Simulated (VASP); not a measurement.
# AlMo17HS36 (a cell with a defect) in VASP: notebook, part 2 of 2

VASP 6.6.1. Earlier steps stand in the parts before.

## (3) Single point, PBE

INCAR

```
SYSTEM = AlMo17HS36
ALGO     = Normal         ! electronic algorithm
EDIFF    = 1E-6           ! SCF threshold, eV
ENCUT    = 400            ! plane-wave cutoff, eV
GGA      = PE             ! functional
GGA_COMPAT= .FALSE.      
ISIF     = 2              ! what is computed and relaxed
ISMEAR   = 0              ! smearing method
LASPH    = .TRUE.         ! aspherical terms in the spheres
LCHARG   = .FALSE.        ! write CHGCAR
LREAL    = Auto         
LWAVE    = .FALSE.        ! write WAVECAR
NBANDS   = 262            ! bands
NELM     = 120            ! most SCF steps
PREC     = Accurate       ! precision mode
SIGMA    = 0.01           ! smearing width, eV
```

KPOINTS

```
Automatic mesh
0
Gamma
  1 1 1
  0.25 0.25 0.25
```

POSCAR

```
AlMo17HS36
1.0
    9.3669867963      0.0000000847      0.0000000000
   -4.6834934715      8.1120484801      0.0000000000
    0.0000000000      0.0000000000     12.0827026882
Mo S Al H
17 36 1 1
Direct
    0.2222222200      0.1111111083      0.2500000000
    0.1111111100      0.2222222183      0.7500000000
    0.2222222200      0.4444444433      0.2500000000
    0.1111111100      0.5555555583      0.7500000000
    0.2222222200      0.7777777783      0.2500000000
    0.1111111100      0.8888888883      0.7500000000
    0.5555555600      0.1111111133      0.2500000000
    0.4444444400      0.2222222183      0.7500000000
    0.5555555600      0.4444444433      0.2500000000
    0.5555555600      0.7777777833      0.2500000000
    0.4444444400      0.8888888883      0.7500000000
    0.8888888900      0.1111111133      0.2500000000
    0.7777777800      0.2222222233      0.7500000000
    0.8888888900      0.4444444433      0.2500000000
    0.7777777800      0.5555555583      0.7500000000
    0.8888888900      0.7777777783      0.2500000000
    0.7777777800      0.8888888883      0.7500000000
    0.2222222200      0.1111111083      0.6213714200
    0.1111111100      0.2222222183      0.3786285800
    0.2222222200      0.1111111083      0.8786285800
    0.1111111100      0.2222222183      0.1213714200
    0.2222222200      0.4444444433      0.6213714200
    0.1111111100      0.5555555583      0.3786285800
    0.2222222200      0.4444444433      0.8786285800
    0.1111111100      0.5555555583      0.1213714200
    0.2222222200      0.7777777783      0.6213714200
    0.1111111100      0.8888888883      0.3786285800
    0.2222222200      0.7777777783      0.8786285800
    0.1111111100      0.8888888883      0.1213714200
    0.5555555600      0.1111111133      0.6213714200
    0.4444444400      0.2222222183      0.3786285800
    0.5555555600      0.1111111133      0.8786285800
    0.4444444400      0.2222222183      0.1213714200
    0.5555555600      0.4444444433      0.6213714200
    0.4444444400      0.5555555533      0.3786285800
    0.5555555600      0.4444444433      0.8786285800
    0.4444444400      0.5555555533      0.1213714200
    0.5555555600      0.7777777833      0.6213714200
    0.4444444400      0.8888888883      0.3786285800
    0.5555555600      0.7777777833      0.8786285800
    0.4444444400      0.8888888883      0.1213714200
    0.8888888900      0.1111111133      0.6213714200
    0.7777777800      0.2222222233      0.3786285800
    0.8888888900      0.1111111133      0.8786285800
    0.7777777800      0.2222222233      0.1213714200
    0.8888888900      0.4444444433      0.6213714200
    0.7777777800      0.5555555583      0.3786285800
    0.8888888900      0.4444444433      0.8786285800
    0.7777777800      0.5555555583      0.1213714200
    0.8888888900      0.7777777783      0.6213714200
    0.7777777800      0.8888888883      0.3786285800
    0.8888888900      0.7777777783      0.8786285800
    0.7777777800      0.8888888883      0.1213714200
    0.4444444400      0.5555555533      0.7500000000
    0.0971980000      0.3819323333      0.5673030000
```

Potentials or basis: VASP PAW PBE potentials, release 64 (Mo_sv, S, Al, H).

Started as:

```console
$ cat potpaw_PBE.64/Mo_sv/POTCAR potpaw_PBE.64/S/POTCAR potpaw_PBE.64/Al/POTCAR potpaw_PBE.64/H/POTCAR > POTCAR
$ mpirun -np 1 vasp_std > vasp.out
```

OUTCAR:

```text
SYSTEM = AlMo17HS36
   EDIFF = 1E-6
   ENCUT = 400
   GGA = PE
   ISIF = 2
   ISMEAR = 0
   LASPH = .TRUE.
   LREAL = Auto
   NELM = 120
   PREC = Accurate

 ion  position               nearest neighbor table
   1  0.222  0.111  0.250-  27 2.38  29 2.38  19 2.38  21 2.38  31 2.38  33 2.38   5 3.12  16 3.12
                            12 3.12   3 3.12   9 3.12   7 3.12
   2  0.111  0.222  0.750-  18 2.38  20 2.38  42 2.38  44 2.38  22 2.38  24 2.38   6 3.12  17 3.12
                             8 3.12  54 3.12  13 3.12   4 3.12
   3  0.222  0.444  0.250-  35 2.38  37 2.38  19 2.38  21 2.38  23 2.38  25 2.38  12 3.12  14 3.12
                             1 3.12   5 3.12  10 3.12   9 3.12
   4  0.111  0.556  0.750-  26 2.38  28 2.38  46 2.38  48 2.38  22 2.38  24 2.38   6 3.12  11 3.12
                            15 3.12  13 3.12  54 3.12   2 3.12
   5  0.222  0.778  0.250-  23 2.38  25 2.38  27 2.38  29 2.38  39 2.38  41 2.38   1 3.12  16 3.12
                            14 3.12   3 3.12   7 3.12  10 3.12
   6  0.111  0.889  0.750-  18 2.38  20 2.38  26 2.38  28 2.38  50 2.38  52 2.38   2 3.12   4 3.12
                             8 3.12  15 3.12  11 3.12  17 3.12
   7  0.556  0.111  0.250-  43 2.38  45 2.38  39 2.38  41 2.38  31 2.38  33 2.38  10 3.12   9 3.12
                            14 3.12  12 3.12   5 3.12   1 3.12
   8  0.444  0.222  0.750-  18 2.38  20 2.38  34 2.38  36 2.38  30 2.38  32 2.38  11 3.12   6 3.12
                             2 3.12  54 3.12  13 3.12  15 3.12
   9  0.556  0.444  0.250-  47 2.38  49 2.38  31 2.38  33 2.38  35 2.38  37 2.38   7 3.12  14 3.12
[... 6 lines left out ...]
                             3 3.12   7 3.12   1 3.12  16 3.12
  13  0.778  0.222  0.750-  46 2.38  48 2.38  42 2.38  44 2.38  30 2.38  32 2.38   4 3.12   2 3.12
                            15 3.12  17 3.12  11 3.12   8 3.12
  14  0.889  0.444  0.250-  43 2.38  45 2.38  23 2.38  25 2.38  47 2.38  49 2.38  12 3.12   7 3.12
                             9 3.12   3 3.12   5 3.12  16 3.12
  15  0.778  0.556  0.750-  50 2.38  52 2.38  34 2.38  36 2.38  46 2.38  48 2.38  17 3.12   6 3.12
                             4 3.12  13 3.12  54 3.12   8 3.12
  16  0.889  0.778  0.250-  47 2.38  49 2.38  51 2.38  53 2.38  27 2.38  29 2.38   1 3.12   5 3.12
                             9 3.12  10 3.12  12 3.12  14 3.12
  17  0.778  0.889  0.750-  50 2.38  52 2.38  38 2.38  40 2.38  42 2.38  44 2.38  15 3.12   2 3.12
                             6 3.12  13 3.12  54 3.12  11 3.12
  18  0.222  0.111  0.621-   6 2.38   2 2.38   8 2.38
  19  0.111  0.222  0.379-   1 2.38  12 2.38   3 2.38
[... 294 lines left out ...]
  volume of cell :      918.11
 maximum number of plane-waves:     16670
 NGX is ok and might be reduce to    64
   NGX = 31   NGY = 31   NGZ = 39

 number of electron     458.0000004 magnetization

 Free energy of the ion-electron system (eV)
  ---------------------------------------------------
  ext. energy  EPLUGINS =         0.00000000
  ---------------------------------------------------
  free energy    TOTEN  =      -382.72443269 eV

  energy without entropy =     -382.72443269  energy(sigma->0) =     -382.72443269

 E-fermi :   7.8392     XC(G=0): -11.0527

 val. band max:        7.7627546524   @ k =  -0.2500   0.5000   0.2500
 cond. band min:       7.8977573763   @ k =   0.2500   0.2500   0.2500
 fundamental gap:      0.1350027239
 Fermi energy:         7.8391815972

 k-point     1 :       0.2500    0.2500    0.2500
  band No.  band energies     occupation
      1     -53.4483      2.00000
      2     -53.4426      2.00000
      3     -53.4381      2.00000
      4     -53.4358      2.00000
      5     -53.4256      2.00000
      6     -53.4219      2.00000
[... 721 lines left out ...]
    240       9.7602      0.00000
    241       9.7685      0.00000
 [bands above 241 left out]

------------------------ aborting loop because EDIFF is reached ----------------------------------------

  FORCE on cell =-STRESS in cart. coord.  units (eV):
  Direction    XX          YY          ZZ          XY          YZ          ZX
  --------------------------------------------------------------------------------------
  -------------------------------------------------------------------------------------
  Total       53.0955165     51.4721325     48.2879583      1.4058918      2.4892109      4.3114396
  in kB       92.6560741     89.8231346     84.2664869      2.4533977      4.3438791      7.5238192
  external PRESSURE =      88.9152319 kB  Pullay stress =       0.0000000 kB

 VOLUME and BASIS-vectors are now :
 -----------------------------------------------------------------------------
  energy-cutoff  :      400.00
  volume of cell :      918.11
      direct lattice vectors                 reciprocal lattice vectors
     9.366986796  0.000000085  0.000000000     0.106757917  0.061636713  0.000000000
    -4.683493472  8.112048480  0.000000000    -0.000000001  0.123273424  0.000000000
     0.000000000  0.000000000 12.082702688     0.000000000  0.000000000  0.082762940

 POSITION                                       TOTAL-FORCE (eV/Angst)
 -----------------------------------------------------------------------------------
      1.56116      0.90134      3.02068         0.024924      0.001414      0.021920
     -0.00000      1.80268      9.06203        -0.014843     -1.188025      0.608935
     -0.00000      3.60535      3.02068         0.014416      0.008323     -0.034484
     -1.56116      4.50669      9.06203        -1.036281      0.581158      0.608935
     -1.56116      6.30937      3.02068         0.013686      0.020878      0.021920
     -3.12233      7.21071      9.06203        -0.055322     -0.031940     -0.060403
[... 47 lines left out ...]
      1.56116      4.50669      9.06203         1.001368      0.578140      1.141246
     -0.87833      3.09825      6.85455        -3.715275     -2.145015     -3.503898
 -----------------------------------------------------------------------------------
    total drift:                                0.000865      0.000449     -0.000119

  FREE ENERGIE OF THE ION-ELECTRON SYSTEM (eV)
  ---------------------------------------------------
  free  energy   TOTEN  =      -382.7244326875 eV

  energy  without entropy=     -382.7244326875  energy(sigma->0) =     -382.72443269
```

Run time: 42 min. Hardware: 1 thread of Intel Xeon 8259CL, shared host; peak memory 0.88 GiB.

Results:

```
Free energy            : -382.7244 eV
Pressure               : 8.9 GPa
Largest force          : 5.539 eV/Å
Band gap on the k mesh : 0.14 eV
```

Forces in eV/Å, atoms in the order of the input:
```
Mo   0.025  0.001  0.022
Mo  -0.015 -1.188  0.609
Mo   0.014  0.008 -0.034
Mo  -1.036  0.581  0.609
Mo   0.014  0.021  0.022
Mo  -0.055 -0.032 -0.060
Mo  -0.014 -0.008  0.012
Mo   0.257 -0.545  0.103
Mo   0.004 -0.014  0.009
Mo  -0.010  0.011  0.009
Mo  -0.343  0.495  0.103
Mo  -0.018 -0.007  0.004
Mo   0.000  0.000  0.075
Mo  -0.015 -0.012  0.004
Mo   0.565 -0.372 -0.033
Mo  -0.001  0.000  0.009
Mo  -0.039  0.675 -0.033
S    0.009  0.142 -0.525
S    0.018 -0.047  0.436
S   -0.032  0.158  0.480
S    0.001  0.008 -0.516
S    3.203  1.849  1.345
S   -0.031  0.038  0.436
S    0.069  0.040 -0.107
S    0.008 -0.003 -0.516
S    0.128 -0.064 -0.525
S   -0.002 -0.001  0.497
S    0.121 -0.106  0.480
S   -0.003 -0.001 -0.505
S   -0.036 -0.021 -0.547
S    0.002 -0.003  0.509
S   -0.019 -0.011  0.437
S    0.000  0.003 -0.521
S   -0.010  0.003 -0.057
S    0.008  0.005  0.484
S    0.225 -0.081  0.120
S    0.000  0.000 -0.481
S   -0.003 -0.010 -0.057
S   -0.001  0.003  0.509
S    0.043  0.235  0.120
S    0.003 -0.002 -0.521
S   -0.044 -0.130 -0.385
S   -0.010 -0.006  0.513
S    0.042  0.059  0.391
S   -0.001  0.000 -0.531
S   -0.134  0.027 -0.385
S   -0.003 -0.002  0.522
S    0.073  0.007  0.391
S   -0.002 -0.002 -0.520
S   -0.105 -0.060 -0.559
S   -0.003 -0.001  0.522
S   -0.130 -0.075  0.518
S   -0.003 -0.001 -0.520
Al   1.001  0.578  1.141
H   -3.715 -2.145 -3.504
```

Levels at points of the mesh, in eV from the valence-band top:
```tsv
k point	band 226	band 227	band 228	band 229	band 230	band 231	band 232	band 233
(0.25, 0.25, 0.25)	-0.59	-0.43	-0.20	-0.04	0.13	1.37	1.46	1.55
```
